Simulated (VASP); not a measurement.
# CsZn4As3 (P4/mmm) in VASP: notebook, part 2 of 2

VASP 6.6.1. The steps go on from the part before.

### 3 Single point, r2SCAN

This run uses another cell than the first one, of 23.76 Å³/atom.

File POSCAR:

```
CsZn4As3
1.0
    4.2032593200      0.0000000000      0.0000000000
    0.0000000000      4.2032593200      0.0000000000
    0.0000000000      0.0000000000     10.7573878300
Cs Zn As
1 4 3
Direct
    0.0000000000      0.0000000000      0.5000000000
    0.0000000000      0.5000000000      0.1513920317
    0.5000000000      0.0000000000      0.1513920317
    0.0000000000      0.5000000000      0.8486079683
    0.5000000000      0.0000000000      0.8486079683
    0.5000000000      0.5000000000      0.2766309312
    0.5000000000      0.5000000000      0.7233690688
    0.0000000000      0.0000000000      0.0000000000
```

File INCAR.step1:

```
SYSTEM = CsZn4As3
PREC     = Accurate       ! precision mode
ENCUT    = 520            ! plane-wave cutoff, eV
ISMEAR   = -1             ! smearing method
SIGMA    = 0.1            ! smearing width, eV
LREAL    = .FALSE.        ! projectors in reciprocal space
LASPH    = .TRUE.         ! aspherical terms in the spheres
NELM     = 100            ! most SCF steps
NBANDS   = 46             ! bands
GGA      = PE             ! functional
ALGO     = Normal         ! electronic algorithm
EDIFF    = 1E-4           ! SCF threshold, eV
LWAVE    = .TRUE.         ! write WAVECAR
LCHARG   = .FALSE.        ! write CHGCAR
```

File INCAR.step2:

```
SYSTEM = CsZn4As3
PREC     = Accurate       ! precision mode
ENCUT    = 520            ! plane-wave cutoff, eV
EDIFF    = 1E-6           ! SCF threshold, eV
ISMEAR   = -1             ! smearing method
SIGMA    = 0.1            ! smearing width, eV
LREAL    = .FALSE.        ! projectors in reciprocal space
LASPH    = .TRUE.         ! aspherical terms in the spheres
NELM     = 100            ! most SCF steps
ALGO     = Normal         ! electronic algorithm
ISIF     = 2              ! what is computed and relaxed
LWAVE    = .FALSE.        ! write WAVECAR
LCHARG   = .FALSE.        ! write CHGCAR
METAGGA  = R2SCAN         ! meta-GGA
LMIXTAU  = .TRUE.       
NBANDS   = 46             ! bands
ISTART   = 1
```

File KPOINTS:

```
Automatic mesh
0
G
  8 8 3
  0 0 0
```

Potentials or basis: VASP PAW PBE potentials, release 64 (Cs_sv, Zn, As).

Command:

```bash
cat potpaw_PBE.64/Cs_sv/POTCAR potpaw_PBE.64/Zn/POTCAR potpaw_PBE.64/As/POTCAR > POTCAR
cp INCAR.step1 INCAR
mpirun -np 1 vasp_std > vasp.out
cp INCAR.step2 INCAR
mpirun -np 1 vasp_std > vasp.out
```

Wall time 5.4 min (1 thread of Intel Xeon 6975P-C (Granite Rapids), shared host); peak memory 0.44 GiB.

It converged, with:

```yaml
Free_energy: -107.9751 eV
Pressure: -0.6 GPa
Largest_force: 0.023 eV/Å
Band_gap_on_the_k_mesh: 0.12 eV
```

Forces in eV/Å, atoms in the order of the input:
```
Cs   0.000  0.000  0.000
Zn   0.000  0.000  0.004
Zn   0.000  0.000  0.004
Zn   0.000  0.000 -0.004
Zn   0.000  0.000 -0.004
As   0.000  0.000  0.023
As   0.000  0.000 -0.023
As   0.000  0.000  0.000
```

Stress tensor (GPa, compression positive):
```
-0.69  0.00  0.00
 0.00 -0.69  0.00
 0.00  0.00 -0.42
```

Levels at points of the mesh, in eV from the valence-band top:
```tsv
k point	band 34	band 35	band 36	band 37	band 38	band 39
(0.00, 0.00, 0.00)	-0.14	0.00	0.00	0.12	1.31	1.62
(0.50, 0.00, 0.00)	-1.00	-0.93	-0.75	1.15	1.63	2.85
(0.50, 0.50, 0.00)	-2.70	-2.70	-1.93	1.06	1.48	1.48
```

Caveat: the smearing spreads over this small gap; semilocal functionals underestimate gaps, and a narrow one can read as zero; the PAW data sets were made with another functional, which shifts forces and pressure a little; spin-orbit coupling is left out, which moves the levels of the heavy elements. A k mesh can miss the band edges.

### 4 Single point, r2SCAN

This run uses another cell than the first one, of 22.83 Å³/atom.

File POSCAR:

```
CsZn4As3
1.0
    4.1475804500      0.0000000000      0.0000000000
    0.0000000000      4.1475804500      0.0000000000
    0.0000000000      0.0000000000     10.6148890900
Cs Zn As
1 4 3
Direct
    0.0000000000      0.0000000000      0.5000000000
    0.0000000000      0.5000000000      0.1535574662
    0.5000000000      0.0000000000      0.1535574662
    0.0000000000      0.5000000000      0.8464425338
    0.5000000000      0.0000000000      0.8464425338
    0.5000000000      0.5000000000      0.2818391201
    0.5000000000      0.5000000000      0.7181608799
    0.0000000000      0.0000000000      0.0000000000
```

File INCAR.step1:

```
SYSTEM = CsZn4As3
  PREC = Accurate
  ENCUT = 520
  ISMEAR = -1
  SIGMA = 0.1
  LREAL = .FALSE.
  LASPH = .TRUE.
  NELM = 80
  NBANDS = 46
  GGA = PE
  ALGO = Normal
  EDIFF = 1E-4
  LWAVE = .TRUE.
  LCHARG = .FALSE.
```

File INCAR.step2:

```
SYSTEM = CsZn4As3
  PREC = Accurate
  ENCUT = 520
  EDIFF = 1E-6
  ISMEAR = -1
  SIGMA = 0.1
  LREAL = .FALSE.
  LASPH = .TRUE.
  NELM = 80
  ALGO = Normal
  ISIF = 2
  LWAVE = .FALSE.
  LCHARG = .TRUE.
  METAGGA = R2SCAN
  LMIXTAU = .TRUE.
  LELF = .TRUE.
  LVHAR = .TRUE.
  NBANDS = 46
  ISTART = 1
```

File KPOINTS:

```
regular mesh
0
G
  8 8 3
  0 0 0
```

Command:

```bash
cat potpaw_PBE.64/Cs_sv/POTCAR potpaw_PBE.64/Zn/POTCAR potpaw_PBE.64/As/POTCAR > POTCAR
cp INCAR.step1 INCAR
mpirun -np 1 vasp_std > vasp.out
cp INCAR.step2 INCAR
mpirun -np 1 vasp_std > vasp.out
```

It took 5.7 min on 1 thread of Intel Xeon 6975P-C (Granite Rapids), shared host; peak memory 0.44 GiB.

The run converged. Its results:

```yaml
Free_energy: -107.9713 eV
Pressure: 1.0 GPa
Largest_force: 0.024 eV/Å
Band_gap_on_the_k_mesh: 0.21 eV
```

Forces on the atoms (eV/Å):
```
Cs   0.000  0.000  0.000
Zn   0.000  0.000 -0.015
Zn   0.000  0.000 -0.015
Zn   0.000  0.000  0.015
Zn   0.000  0.000  0.015
As   0.000  0.000  0.024
As   0.000  0.000 -0.024
As   0.000  0.000  0.000
```

Stress tensor (GPa, compression positive):
```
1.05 0.00 0.00
0.00 1.05 0.00
0.00 0.00 0.88
```

Levels at points of the mesh, in eV from the valence-band top:
```csv
k point,band 32,band 33,band 34,band 35,band 36,band 37,band 38,band 39,band 40,band 41
"(0.00, 0.00, 0.00)",-1.66,-1.66,-0.18,0.00,0.00,0.21,1.30,1.71,1.74,2.63
"(0.50, 0.00, 0.00)",-1.57,-1.37,-1.10,-0.95,-0.75,1.18,1.69,2.92,2.95,3.79
"(0.50, 0.50, 0.00)",-4.00,-3.02,-2.83,-2.83,-2.04,0.94,1.36,1.36,2.22,4.44
```

Caveat: semilocal functionals underestimate gaps, and a narrow one can read as zero; the PAW data sets were made with another functional, which shifts forces and pressure a little; spin-orbit coupling is left out, which moves the levels of the heavy elements. A k mesh can miss the band edges.

### 5 Single point, r2SCAN

File POSCAR:

```
CsZn4As3
1.0
    4.1756054938      0.0000000000      0.0000000000
    0.0000000000      4.1756054938      0.0000000000
    0.0000000000      0.0000000000     10.6866134882
Cs Zn As
1 4 3
Direct
    0.0000000000      0.0000000000      0.5000000000
    0.0000000000      0.5000000000      0.1524867796
    0.5000000000      0.0000000000      0.1524867796
    0.0000000000      0.5000000000      0.8475132204
    0.5000000000      0.0000000000      0.8475132204
    0.5000000000      0.5000000000      0.2792391950
    0.5000000000      0.5000000000      0.7207608050
    0.0000000000      0.0000000000      0.0000000000
```

File INCAR.step1:

```
SYSTEM = CsZn4As3
PREC = Accurate
ENCUT = 520
ISMEAR = -1
SIGMA = 0.1
LREAL = .FALSE.
LASPH = .TRUE.
NELM = 80
NBANDS = 46
GGA = PE
ALGO = Normal
EDIFF = 1E-4
LWAVE = .TRUE.
LCHARG = .FALSE.
```

File INCAR.step2:

```
SYSTEM = CsZn4As3
PREC = Accurate
ENCUT = 520
EDIFF = 1E-7
ISMEAR = -1
SIGMA = 0.1
LREAL = .FALSE.
LASPH = .TRUE.
NELM = 80
ALGO = Normal
ISIF = 2
LWAVE = .FALSE.
LCHARG = .FALSE.
METAGGA = R2SCAN
LMIXTAU = .TRUE.
NBANDS = 46
ISTART = 1
```

File KPOINTS:

```
Automatic mesh
0
G
  8 8 3
  0 0 0
```

Command:

```bash
cat potpaw_PBE.64/Cs_sv/POTCAR potpaw_PBE.64/Zn/POTCAR potpaw_PBE.64/As/POTCAR > POTCAR
cp INCAR.step1 INCAR
mpirun -np 1 vasp_std > vasp.out
cp INCAR.step2 INCAR
mpirun -np 1 vasp_std > vasp.out
```

Run time: 7.3 min. Hardware: 1 thread of Intel Xeon 6975P-C (Granite Rapids), shared host; peak memory 0.44 GiB.

It converged, with:

```
Free energy            : -107.9826 eV
Pressure               : 0.1 GPa
Largest force          : 0.024 eV/Å
Band gap on the k mesh : 0.16 eV
```

Forces in eV/Å, atoms in the order of the input:
```
Cs   0.000  0.000  0.000
Zn   0.000  0.000  0.002
Zn   0.000  0.000  0.002
Zn   0.000  0.000 -0.002
Zn   0.000  0.000 -0.002
As   0.000  0.000  0.024
As   0.000  0.000 -0.024
As   0.000  0.000  0.000
```

Levels at points of the mesh, in eV from the valence-band top:
| k point | band 32 | band 33 | band 34 | band 35 | band 36 | band 37 | band 38 | band 39 | band 40 | band 41 |
| --- | --- | --- | --- | --- | --- | --- | --- | --- | --- | --- |
| (0.00, 0.00, 0.00) | -1.63 | -1.63 | -0.16 | 0.00 | 0.00 | 0.16 | 1.31 | 1.66 | 1.69 | 2.66 |
| (0.50, 0.00, 0.00) | -1.52 | -1.36 | -1.05 | -0.94 | -0.75 | 1.16 | 1.66 | 2.90 | 2.95 | 3.79 |
| (0.50, 0.50, 0.00) | -3.91 | -2.92 | -2.76 | -2.76 | -1.99 | 1.00 | 1.42 | 1.42 | 2.26 | 4.44 |

Caveat: semilocal functionals underestimate gaps, and a narrow one can read as zero; the PAW data sets were made with another functional, which shifts forces and pressure a little; spin-orbit coupling is left out, which moves the levels of the heavy elements. A k mesh can miss the band edges.

### 6 The runs side by side

| cell | gap on the mesh (eV) | pressure (GPa) | largest force (eV/Å) |
| --- | --- | --- | --- |
| a = 4.176, b = 4.176, c = 10.687 Å, 8 atoms, atomic positions A | 0.16 | 0.1 | 0.02 |
| a = 4.203, b = 4.203, c = 10.757 Å, 8 atoms, atomic positions B | 0.12 | -0.6 | 0.02 |
| a = 4.148, b = 4.148, c = 10.615 Å, 8 atoms, atomic positions C | 0.21 | 1.0 | 0.02 |

Alike in all rows: task single point; level r2SCAN; potentials or basis VASP PAW PBE potentials, release 64 (Cs_sv, Zn, As); no spin polarisation; k mesh 8 × 8 × 3; cutoff (eV) 520; smearing fermi-dirac 0.1 eV.

Caveats: semilocal functionals underestimate gaps, and a narrow one can read as zero; the PAW data sets were made with another functional, which shifts forces and pressure a little; spin-orbit coupling is left out, which moves the levels of the heavy elements; the smearing spreads over this small gap (at least some runs).

Total energies depend on the potentials used, so only differences within one code and one set of settings carry meaning.
